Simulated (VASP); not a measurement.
# TmCd (Pm-3m) in VASP: further runs, part 2 of 2

VASP 6.6.1. Earlier steps stand in the parts before.

**4. Single point, PBEsol, collinear spin, ferromagnetic start**

Input file INCAR:

```
SYSTEM = TmCd
ADDGRID  = .False.      
ALGO     = Normal         ! electronic algorithm
EDIFF    = 1E-6           ! SCF threshold, eV
ENCUT    = 450            ! plane-wave cutoff, eV
GGA      = PS             ! functional
ISIF     = 2              ! what is computed and relaxed
ISMEAR   = -1             ! smearing method
ISPIN    = 2              ! spin polarisation
LASPH    = .True.         ! aspherical terms in the spheres
LCHARG   = .False.        ! write CHGCAR
LMAXMIX  = 6              ! l up to which the mixer works
LORBIT   = 11             ! projections on sites
LREAL    = .False.        ! projectors in reciprocal space
LWAVE    = .False.        ! write WAVECAR
MAGMOM   = 2 0            ! initial moments
NELM     = 100            ! most SCF steps
PREC     = Accurate       ! precision mode
SIGMA    = 0.2            ! smearing width, eV
```

Input file KPOINTS:

```
k-points
0
Gamma
  6 6 6
  0 0 0
```

Input file POSCAR:

```
TmCd
1.0
    3.6450000000      0.0000000000      0.0000000000
    0.0000000000      3.6450000000      0.0000000000
    0.0000000000      0.0000000000      3.6450000000
Tm Cd
1 1
Direct
    0.5000000000      0.5000000000      0.5000000000
    0.0000000000      0.0000000000      0.0000000000
```

Potentials or basis: VASP PAW PBE potentials, release 64 (Tm, Cd).

Started as:

```bash
cat potpaw_PBE.64/Tm/POTCAR potpaw_PBE.64/Cd/POTCAR > POTCAR
mpirun -np 1 vasp_std > vasp.out
```

OUTCAR:

```text
SYSTEM = TmCd
   EDIFF = 1E-6
   ENCUT = 450
   GGA = PS
   ISIF = 2
   ISMEAR = -1
   ISPIN = 2
   LASPH = .True.
   LORBIT = 11
   LREAL = .False.
   NELM = 100
   PREC = Accurate

 Found     20 irreducible k-points:

 Following reciprocal coordinates:
            Coordinates               Weight
  0.000000  0.000000  0.000000      1.000000
  0.166667  0.000000  0.000000      6.000000
  0.333333  0.000000  0.000000      6.000000
  0.500000  0.000000  0.000000      3.000000
  0.166667  0.166667  0.000000     12.000000
  0.333333  0.166667  0.000000     24.000000
   k-points           NKPTS =     20   k-points in BZ     NKDIM =     20   number of bands    NBANDS=     22
   number of dos      NEDOS =    301   number of ions     NIONS =      2
   total plane-waves  NPLWV =  21952
   dimension x,y,z NGX =    28 NGY =   28 NGZ =   28
   dimension x,y,z NGXF=    56 NGYF=   56 NGZF=   56
   ions per type =               1   1
   NGX,Y,Z   is equivalent  to a cutoff of  12.77, 12.77, 12.77 a.u.
   NGXF,Y,Z  is equivalent  to a cutoff of  25.54, 25.54, 25.54 a.u.
 SYSTEM =  TmCd
   PREC   = accura    normal or accurate (medium, high low for compatibility)
[... 224 lines left out ...]
      3     -20.6131      1.00000
      4     -20.6131      1.00000
      5      -6.2581      1.00000
      6      -6.2581      1.00000
[... 139 lines left out ...]
     21       5.4785      0.00000
     22       7.6722      0.00000

 [... further k-points ...]
[... 5 lines left out ...]
  --------------------------------------------------------------------------------------
  -------------------------------------------------------------------------------------
  Total        0.6284365      0.6284365      0.6284365      0.0000000     -0.0000000      0.0000000
  in kB       20.7911920     20.7911920     20.7911920      0.0000000     -0.0000000      0.0000000
  external PRESSURE =      20.7911920 kB  Pullay stress =       0.0000000 kB

 VOLUME and BASIS-vectors are now :
 -----------------------------------------------------------------------------
  energy-cutoff  :      450.00
  volume of cell :       48.43
      direct lattice vectors                 reciprocal lattice vectors
     3.645000000  0.000000000  0.000000000     0.274348422  0.000000000  0.000000000
     0.000000000  3.645000000  0.000000000     0.000000000  0.274348422  0.000000000
     0.000000000  0.000000000  3.645000000     0.000000000  0.000000000  0.274348422

 POSITION                                       TOTAL-FORCE (eV/Angst)
 -----------------------------------------------------------------------------------
      1.82250      1.82250      1.82250         0.000000      0.000000      0.000000
      0.00000      0.00000      0.00000         0.000000      0.000000      0.000000
 -----------------------------------------------------------------------------------
    total drift:                                0.000000      0.000000      0.000000

  FREE ENERGIE OF THE ION-ELECTRON SYSTEM (eV)
  ---------------------------------------------------
  free  energy   TOTEN  =        -6.8193037474 eV

  energy  without entropy=       -6.0294520036  energy(sigma->0) =       -6.42437788

 total charge

# of ion       s       p       d       f       tot
--------------------------------------------------
    1        2.164   5.977   0.403  12.492  21.036
    2        0.625   0.369   9.424   0.000  10.418
--------------------------------------------------
tot          2.789   6.346   9.827  12.492  31.454

 magnetization (x)

# of ion       s       p       d       f       tot
--------------------------------------------------
    1        0.003  -0.012   0.009   1.297   1.297
    2       -0.003   0.001  -0.001   0.000  -0.002
--------------------------------------------------
tot         -0.000  -0.011   0.008   1.297   1.295
```

OSZICAR:

```text
N       E                     dE             d eps       ncg     rms          rms(c)
DAV:   1     0.224639501258E+03    0.22464E+03   -0.13126E+04  2490   0.882E+03
DAV:   2     0.244247366850E+02   -0.20021E+03   -0.19225E+03  2338   0.785E+02
DAV:   3    -0.197191956492E+01   -0.26397E+02   -0.25549E+02  2588   0.175E+02
DAV:   4    -0.647973239736E+01   -0.45078E+01   -0.44677E+01  3372   0.501E+01
DAV:   5    -0.694269783418E+01   -0.46297E+00   -0.45574E+00  2952   0.165E+01    0.270E+01
DAV:   6    -0.713147271008E+01   -0.18877E+00   -0.24068E+00  2824   0.375E+01    0.253E+01
DAV:   7    -0.762641058380E+01   -0.49494E+00   -0.50440E+00  2006   0.732E+01    0.153E+01
DAV:   8    -0.706010181088E+01    0.56631E+00   -0.71808E+00  2044   0.607E+01    0.127E+01
DAV:   9    -0.681259064050E+01    0.24751E+00   -0.49486E-01  2430   0.266E+01    0.339E+00
DAV:  10    -0.682423021937E+01   -0.11640E-01   -0.91408E-02  3054   0.230E+00    0.235E+00
DAV:  11    -0.681940007774E+01    0.48301E-02   -0.79024E-03  3164   0.273E+00    0.916E-01
DAV:  12    -0.681901752029E+01    0.38256E-03   -0.17692E-03  2960   0.478E-01    0.471E-01
DAV:  13    -0.681932874724E+01   -0.31123E-03   -0.40974E-04  3076   0.600E-01    0.194E-01
DAV:  14    -0.681933245335E+01   -0.37061E-05   -0.14049E-04  3088   0.115E-01    0.102E-01
DAV:  15    -0.681931519848E+01    0.17255E-04   -0.11717E-05  2440   0.879E-02    0.736E-02
DAV:  16    -0.681930666294E+01    0.85355E-05   -0.59225E-06  2348   0.569E-02    0.493E-02
DAV:  17    -0.681930364398E+01    0.30190E-05   -0.23988E-06  1724   0.526E-02    0.200E-02
DAV:  18    -0.681930374741E+01   -0.10343E-06   -0.35544E-06  1726   0.223E-02
   1 F= -.68193037E+01 E0= -.64243779E+01  d E =-.789852E+00  mag=     1.3157
```

Wall time 26 s (1 thread of Intel Xeon 6975P-C (Granite Rapids), shared host); peak memory 0.2 GiB.

These settings aren't checked as converged: the numbers below hold their error.

Results:

- Free energy: -6.8193 eV
- Pressure: 2.1 GPa
- Band gap on the k mesh: none (metal or under the smearing width)
- Net moment: 1.32 μB per cell
- Site moments: Tm +1.30; Cd -0.00 μB
- Valence electrons inside the program's atomic spheres: Tm 21.04; Cd 10.42

Caveat: the magnetic or orbital state may not be the lowest; the PAW data sets were made with another functional, which shifts forces and pressure a little; spin-orbit coupling is left out, which moves the levels of the heavy elements; without U or exact exchange the f levels are misplaced, which can shift volumes.

**5. Single point, PBEsol, collinear spin, ferromagnetic start**

INCAR is that of step 4.

KPOINTS is that of step 4.

Input file POSCAR:

```
TmCd
1.0
    3.6450000000      0.0000000000      0.0000000000
    0.0000000000      3.6450000000      0.0000000000
    0.0000000000      0.0000000000      3.6450000000
Tm Cd
1 1
Direct
    0.5373250000      0.4986990000      0.4883390000
   -0.0083900000      0.0003510000     -0.0128780000
```

Started as:

```bash
cat potpaw_PBE.64/Tm/POTCAR potpaw_PBE.64/Cd/POTCAR > POTCAR
mpirun -np 1 vasp_std > vasp.out
```

It took 1.8 min on 1 thread of Intel Xeon 6975P-C (Granite Rapids), shared host; peak memory 0.31 GiB.

These settings aren't checked as converged: the numbers below hold their error.

What came out:

* Free energy: -6.7688 eV
* Pressure: 2.4 GPa
* Largest force: 0.605 eV/Å
* Band gap on the k mesh: none (metal or under the smearing width)
* Net moment: 1.32 μB per cell
* Site moments: Tm +1.30; Cd -0.00 μB
* Valence electrons inside the program's atomic spheres: Tm 21.04; Cd 10.42

Caveat: the magnetic or orbital state may not be the lowest; the PAW data sets were made with another functional, which shifts forces and pressure a little; spin-orbit coupling is left out, which moves the levels of the heavy elements; without U or exact exchange the f levels are misplaced, which can shift volumes.

**6. Single point, PBEsol, collinear spin, ferromagnetic start**

Changes to INCAR since step 5:

```diff
@@ -4,3 +4,3 @@
 EDIFF    = 1E-6           ! SCF threshold, eV
-ENCUT    = 450            ! plane-wave cutoff, eV
+ENCUT    = 700            ! plane-wave cutoff, eV
 GGA      = PS             ! functional
```

Input file KPOINTS:

```
k-points
0
Gamma
  5 5 5
  0 0 0
```

Input file POSCAR:

```
TmCd
1.0
    3.6450000000      0.0000000000      0.0000000000
    0.0000000000      3.6450000000      0.0000000000
    0.0000000000      0.0000000000      3.6450000000
Tm Cd
1 1
Direct
    0.5000000000      0.5000000000      0.5000000000
    0.0000000000      0.0000000000      0.0000000000
```

Potentials or basis: VASP PAW PBE potentials, release 64 (Tm, Cd).

Started as:

```bash
cat potpaw_PBE.64/Tm/POTCAR potpaw_PBE.64/Cd/POTCAR > POTCAR
mpirun -np 1 vasp_std > vasp.out
```

Run time: 18 s. Hardware: 1 thread of Intel Xeon 6975P-C (Granite Rapids), shared host; peak memory 0.22 GiB.

The run converged, but some of its settings lie outside the range that counts as converged, so its numbers aren't taken as properties of the crystal.

What came out:

```
Free energy                                           : -6.8395 eV
Pressure                                              : 2.7 GPa
Band gap on the k mesh                                : none (metal or under the smearing width)
Net moment                                            : 1.28 μB per cell
Site moments                                          : Tm +1.27; Cd -0.00 μB
Valence electrons inside the program's atomic spheres : Tm 21.04; Cd 10.42
```

Caveat: the magnetic or orbital state may not be the lowest; the PAW data sets were made with another functional, which shifts forces and pressure a little; spin-orbit coupling is left out, which moves the levels of the heavy elements; without U or exact exchange the f levels are misplaced, which can shift volumes.

**7. For comparison**

An earlier run on the cell as given: functional PBE; potentials or basis VASP PAW PBE potentials, release 64 (Tm, Cd); cutoff 520 eV; k mesh 7 × 7 × 7; occupations fermi-dirac, width 0.05 eV; collinear spin, ferromagnetic start; starting moments [2.0, 0.0] μB.

- Pressure: 5.8 GPa
- Band gap on the k mesh: none (metal or under the smearing width)
- Net moment: 1.35 μB per cell
- Site moments: Tm +1.33; Cd -0.00 μB
- Valence electrons inside the program's atomic spheres: Tm 21.05; Cd 10.42
